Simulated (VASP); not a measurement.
# Shielding tensors and field gradients of CaF2 (Fluorite)

What are the shielding tensors of CaF2 (Fluorite)? The cell is of the fluorite type, one of the forms listed for this formula. The start is a cell from a database of measured crystal structures.

Program: VASP 6.6.1. Level of theory: PBE; plane waves and PAW (Ca_sv, F), in the first sound run; inputs show where later runs differ. Results are calculated unless marked as measured.

This is a report of a sequence of runs, with most program output left out.

### Step 1. Set-up

It takes space group Fm-3m (No. 225, cubic). The conventional cell has a = 5.462 Å, b = 5.462 Å, c = 5.462 Å, α = 90.00°, β = 90.00°, γ = 90.00°. Nearest to Ca lie 8 F at 2.37 Å. Nearest to F lie 4 Ca at 2.37 Å. Farther neighbours and most contacts between anions are not listed.

### Step 2. Ground state

Linear response needs an insulator, so the gap is checked first.

INCAR

```
SYSTEM = CaF2
PREC = Accurate
ENCUT = 520
EDIFF = 1E-07
NELM = 100
ISMEAR = 0
SIGMA = 0.01
LREAL = .FALSE.
ALGO = Normal
GGA = PE
NBANDS = 18
LORBIT = 11
LWAVE = .FALSE.
LCHARG = .FALSE.
KPAR = 2
```

POSCAR

```
CaF2
1.0
    0.0000000000      2.7310000000      2.7310000000
    2.7310000000      0.0000000000      2.7310000000
    2.7310000000      2.7310000000      0.0000000000
Ca F
1 2
Direct
    0.0000000000      0.0000000000      0.0000000000
    0.7500000000      0.7500000000      0.7500000000
    0.2500000000      0.2500000000      0.2500000000
```

KPOINTS

```
Automatic mesh
0
Gamma
6 6 6
0 0 0
```

PAW data sets: Ca_sv and F (PBE family, release 64).

Launch:

```sh
$ mpirun -np 2 vasp_std
```

Wall time 16 s (2 MPI ranks of AMD EPYC 7R43, shared host); peak memory 0.27 GiB.

The gap is read on the k-mesh alone, so it is an upper bound where the band edges lie off the mesh.

Numbers from this step:

* free energy (TOTEN): -17.33 eV
* Fermi energy: -0.9119 eV
* pressure: 2.470 GPa
* gap on the k-mesh: 7.278 eV
* least direct gap on the k-mesh: 7.534 eV

The cell has a gap of 7.28 eV on this mesh and a pressure of +2.5 GPa, which holds the misfit of the given cell and coordinates with this functional, and any error of cutoff, mesh and data sets.

### Step 3. Shielding tensors

This step: chemical shifts by linear response (GIPAW), PBE; plane waves and PAW (Ca_sv, F) (VASP 6.6.1).

LCHIMAG computes the induced currents by linear response. It needs tightly converged orbitals and a cutoff well above the default; LEFG adds the field gradients at no cost.

INCAR

```
SYSTEM = CaF2
PREC = Accurate
ENCUT = 560
EDIFF = 1E-09
NELM = 100
ISMEAR = 0
SIGMA = 0.01
LREAL = .FALSE.
ALGO = Normal
GGA = PE
NBANDS = 18
LWAVE = .FALSE.
LCHARG = .FALSE.
KPAR = 2
LCHIMAG = .TRUE.
LEFG = .TRUE.
DQ = 0.001
ICHIBARE = 1
LNMR_SYM_RED = .TRUE.
```

POSCAR is that of step 2.

KPOINTS is that of step 2.

Launch:

```sh
$ mpirun -np 2 vasp_std
```

Run time: 6.3 min. Hardware: 2 MPI ranks; peak memory 0.38 GiB.

This step gave:

```
Fermi energy : -0.9142 eV
pressure     : 2.487 GPa
```

Valence and core; the G = 0 term is that of a spherical sample. NMR shielding, by row:

```tsv
atom	isotropic shielding (ppm)	span (ppm)	skew	isotropic shielding without the G = 0 term (ppm)
Ca1	1134	0	-	1126
F2	218.5	0	-	210.3
F3	218.5	0	-	210.3
```

Electric field gradients, by row:

```tsv
atom	Vxx (V/Å²)	Vyy (V/Å²)	Vzz (V/Å²)	asymmetry
Ca1	0	0	-0.001	-
F2	0.002	0.002	-0.004	-
F3	0.002	0.002	-0.004	-
```

### Step 4. Another functional

This step: chemical shifts by linear response (GIPAW), LDA; plane waves and PAW (Ca_sv, F) (VASP 6.6.1).

The functional is changed, to see how much the shieldings depend on it.

Changes to INCAR since step 3:

```diff
@@ -9,3 +9,3 @@
 ALGO = Normal
-GGA = PE
+GGA = CA
 NBANDS = 18
```

POSCAR is that of step 3.

KPOINTS is that of step 3.

Launch:

```sh
$ mpirun -np 2 vasp_std
```

It took 6.1 min on 2 MPI ranks; peak memory 0.35 GiB.

The PAW data sets were made with PBE, though LDA sets exist; this is a small mismatch.

Numbers from this step:

```yaml
free_energy_toten: -19.09 eV
fermi_energy: -1.326 eV
pressure: -6.060 GPa
gap_on_the_k_mesh: 6.912 eV
least_direct_gap_on_the_k_mesh: 7.173 eV
```

Valence and core; the G = 0 term is that of a spherical sample. NMR shielding, by row:

```tsv
atom	isotropic shielding (ppm)	span (ppm)	skew	isotropic shielding without the G = 0 term (ppm)
Ca1	1114	0	-	1106
F2	197.8	0	-	189.6
F3	197.8	0	-	189.6
```

Electric field gradients, by row:

```tsv
atom	Vxx (V/Å²)	Vyy (V/Å²)	Vzz (V/Å²)	asymmetry
Ca1	0	0	-0.001	-
F2	0.002	0.002	-0.004	-
F3	0.002	0.002	-0.004	-
```

Against the first run the largest change is -20.6 ppm, on F2.

### Step 5. Summary

This step: chemical shifts by linear response (GIPAW), PBE, LDA; plane waves and PAW (VASP 6.6.1).

This step runs nothing: it gathers the runs above.

Isotropic shieldings. Cost is wall time times ranks on a shared host. Shieldings by setting:

```tsv
run	ENCUT (eV)	k mesh	Ca1 a (ppm)	F2 c (ppm)	cost (core minutes)
first run	560	6x6x6	1134	218.5	12.5
another functional	560	6x6x6	1114	197.8	12.14
```

### Step 6. Outcome

| Quantity | Value |
| --- | --- |
| Ca, isotropic shielding | 1134.2 ppm |
| F, isotropic shielding | 218.5 ppm |

**Reading.** At PBE the isotropic shieldings are Ca 1134.2 ppm; F 218.5 ppm. In the first run all tensors are isotropic to 0.5 ppm, as the cubic site symmetry asks. In the undistorted cell the field gradients vanish by symmetry; what its table shows is numerical noise. Against the first shielding run, the one with another functional moves the shieldings by at most 21 ppm. Shifts were not obtained, since a shift is the shielding of a reference compound, computed alike, less these values. The G = 0 term is the part set by the sample's shape, taken here for a sphere. Semilocal functionals put the empty Ca 3d states too low, a known bias of shieldings near Ca. No finer mesh was run. The cell is of the fluorite type, one of the forms listed for this formula.

[Lines on the potential files, build, host, timing and source positions are cut from VASP's logs without a mark.]

[Logs are printed without paths, hosts, clocks, repeated set-up lines and the standing remarks that a program may print on its own settings, such as how far it seeks lower states.]

[Hosts, paths, dates, database ids (printed as entryN), source tags and the programs' standing remarks are cut or masked in the printed files.]
